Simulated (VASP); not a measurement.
# Cu3Pd (Pm-3m) in VASP: further runs, part 2 of 2

VASP 6.6.1.

### 4 Single point, r2SCAN

This run uses another cell than the first one, of 12.91 Å³/atom.

Input file POSCAR:

```
Cu3Pd
1.0
    3.7241460500      0.0000000000      0.0000000000
    0.0000000000      3.7241460500      0.0000000000
    0.0000000000      0.0000000000      3.7241460500
Cu Pd
3 1
Direct
    0.0000000000      0.5000000000      0.5000000000
    0.5000000000      0.0000000000      0.5000000000
    0.5000000000      0.5000000000      0.0000000000
    0.0000000000      0.0000000000      0.0000000000
```

Input file INCAR.step1:

```
ALGO = Normal ; EDIFF = 1E-4
ENCUT = 520 ; GGA = PE
ISMEAR = -1 ; LASPH = T
LCHARG = F ; LREAL = F
LWAVE = T ; NBANDS = 30
NELM = 60 ; PREC = Accurate
SIGMA = 0.1
```

Input file INCAR.step2:

```
ALGO = Normal ; EDIFF = 1E-6
ENCUT = 520 ; ISIF = 2
ISMEAR = -1 ; ISTART = 1
LASPH = T ; LCHARG = F
LMIXTAU = T ; LREAL = F
LWAVE = F ; METAGGA = R2SCAN
NBANDS = 30 ; NELM = 60
PREC = Accurate ; SIGMA = 0.1
```

Input file KPOINTS:

```
k-points
0
Gamma
  9 9 9
```

Potentials or basis: VASP PAW PBE potentials, release 64 (Cu, Pd).

The run is started by

```bash
$ cat potpaw_PBE.64/Cu/POTCAR potpaw_PBE.64/Pd/POTCAR > POTCAR
$ cp INCAR.step1 INCAR
$ mpirun -np 1 vasp_std > vasp.out
$ cp INCAR.step2 INCAR
$ mpirun -np 1 vasp_std > vasp.out
```

OUTCAR:

```text
EDIFF = 1E-6
   ENCUT = 520
   ISIF = 2
   ISMEAR = -1
   ISTART = 1
   LASPH = T
   LREAL = F
   METAGGA = R2SCAN
   NELM = 60
   PREC = Accurate

 ion  position               nearest neighbor table
   1  0.000  0.500  0.500-   2 2.63   3 2.63   4 2.63   3 2.63   4 2.63   2 2.63   4 2.63   4 2.63
                             2 2.63   3 2.63   3 2.63   2 2.63
   2  0.500  0.000  0.500-   1 2.63   3 2.63   4 2.63   3 2.63   4 2.63   1 2.63   3 2.63   3 2.63
                             1 2.63   4 2.63   4 2.63   1 2.63
   3  0.500  0.500  0.000-   1 2.63   2 2.63   4 2.63   1 2.63   2 2.63   2 2.63   4 2.63   2 2.63
                             1 2.63   4 2.63   1 2.63   4 2.63
   4  0.000  0.000  0.000-   1 2.63   2 2.63   3 2.63   1 2.63   2 2.63   1 2.63   3 2.63   1 2.63
                             2 2.63   3 2.63   2 2.63   3 2.63

  LATTYP: Found a simple cubic cell.
 ALAT       =     3.7241460500

  Lattice vectors:

 A1 = (   3.7241460500,   0.0000000000,   0.0000000000)
 A2 = (   0.0000000000,   3.7241460500,   0.0000000000)
 A3 = (   0.0000000000,   0.0000000000,   3.7241460500)

Analysis of symmetry for initial positions (statically):
[... 180 lines left out ...]
 cond. band min:       7.5758095609   @ k =   0.3333   0.2222   0.0000
 fundamental gap:      0.1834478706
 Fermi energy:         7.5645883370

 k-point     1 :       0.0000    0.0000    0.0000
  band No.  band energies     occupation
      1      -1.0639      2.00000
      2       2.4436      2.00000
      3       2.4436      2.00000
      4       3.1626      2.00000
      5       3.1626      2.00000
      6       3.1626      2.00000
[... 781 lines left out ...]
     29      19.9154      0.00000
     30      20.6983      0.00000

 [... further k-points ...]

------------------------ aborting loop because EDIFF is reached ----------------------------------------

  FORCE on cell =-STRESS in cart. coord.  units (eV):
  Direction    XX          YY          ZZ          XY          YZ          ZX
  --------------------------------------------------------------------------------------
  -------------------------------------------------------------------------------------
  Total       -1.7753578     -1.7753578     -1.7753578      0.0000000      0.0000000      0.0000000
  in kB      -55.0701616    -55.0701616    -55.0701616      0.0000000      0.0000000      0.0000000
  external PRESSURE =     -55.0701616 kB  Pullay stress =       0.0000000 kB

 VOLUME and BASIS-vectors are now :
 -----------------------------------------------------------------------------
  energy-cutoff  :      520.00
  volume of cell :       51.65
      direct lattice vectors                 reciprocal lattice vectors
     3.724146050  0.000000000  0.000000000     0.268517933  0.000000000  0.000000000
     0.000000000  3.724146050  0.000000000     0.000000000  0.268517933  0.000000000
     0.000000000  0.000000000  3.724146050     0.000000000  0.000000000  0.268517933

 POSITION                                       TOTAL-FORCE (eV/Angst)
 -----------------------------------------------------------------------------------
      0.00000      1.86207      1.86207         0.000000      0.000000      0.000000
      1.86207      0.00000      1.86207         0.000000      0.000000      0.000000
      1.86207      1.86207      0.00000         0.000000      0.000000      0.000000
      0.00000      0.00000      0.00000         0.000000      0.000000      0.000000
 -----------------------------------------------------------------------------------
    total drift:                                0.000000      0.000000      0.000000

  FREE ENERGIE OF THE ION-ELECTRON SYSTEM (eV)
  ---------------------------------------------------
  free  energy   TOTEN  =       -55.8351746558 eV

  energy  without entropy=      -55.7907671561  energy(sigma->0) =      -55.81297091
```

OSZICAR.step1:

```text
N       E                     dE             d eps       ncg     rms          rms(c)
DAV:   1     0.340210330865E+03    0.34021E+03   -0.18793E+04  2204   0.225E+03
DAV:   2     0.106993394121E+02   -0.32951E+03   -0.31218E+03  2106   0.395E+02
DAV:   3    -0.192103523110E+02   -0.29910E+02   -0.28251E+02  2334   0.152E+02
DAV:   4    -0.200134484007E+02   -0.80310E+00   -0.80122E+00  3008   0.294E+01
DAV:   5    -0.200289677637E+02   -0.15519E-01   -0.15517E-01  3170   0.317E+00    0.170E+01
DAV:   6    -0.206918149509E+02   -0.66285E+00   -0.35361E+01  2392   0.163E+02    0.137E+01
DAV:   7    -0.169878460180E+02    0.37040E+01   -0.19762E+01  2718   0.887E+01    0.300E+00
DAV:   8    -0.168528408717E+02    0.13501E+00   -0.77797E-01  2756   0.936E+00    0.149E+00
DAV:   9    -0.168380860580E+02    0.14755E-01   -0.10305E-01  2672   0.325E+00    0.658E-01
DAV:  10    -0.168326955720E+02    0.53905E-02   -0.24552E-02  2798   0.197E+00    0.203E-01
DAV:  11    -0.168324570515E+02    0.23852E-03   -0.68230E-04  2752   0.486E-01    0.118E-01
DAV:  12    -0.168323698075E+02    0.87244E-04   -0.40381E-04  1740   0.344E-01
   1 F= -.16832370E+02 E0= -.16808228E+02  d E =-.482834E-01
```

Wall time 3.6 min (1 thread of Intel Xeon Platinum 8375C at 2.90GHz (Ice Lake), shared host); peak memory 0.19 GiB.

Results:

* Free energy: -55.8352 eV
* Pressure: -5.5 GPa
* Band gap on the k mesh: zero (an odd number of electrons rules out a gap without spin polarisation)

Caveat: the cell stands under tension; the PAW data sets were made with another functional, which shifts forces and pressure a little.

### 5 The runs side by side

| cell | gap on the mesh (eV) | pressure (GPa) |
| --- | --- | --- |
| a = 3.676 Å, 4 atoms | none | 0.5 |
| a = 3.700 Å, 4 atoms | none | -2.7 |
| a = 3.724 Å, 4 atoms | none | -5.5 |

Alike in all rows: task single point; level r2SCAN; potentials or basis VASP PAW PBE potentials, release 64 (Cu, Pd); no spin polarisation; k mesh 9 × 9 × 9; cutoff (eV) 520; smearing fermi-dirac 0.1 eV.

Caveats: the PAW data sets were made with another functional, which shifts forces and pressure a little; the cell stands under tension (at least some runs).

Absolute energies hang on the potentials; compare differences alone.

The gap in the log of VASP goes by the Fermi energy; the results here count the filled bands.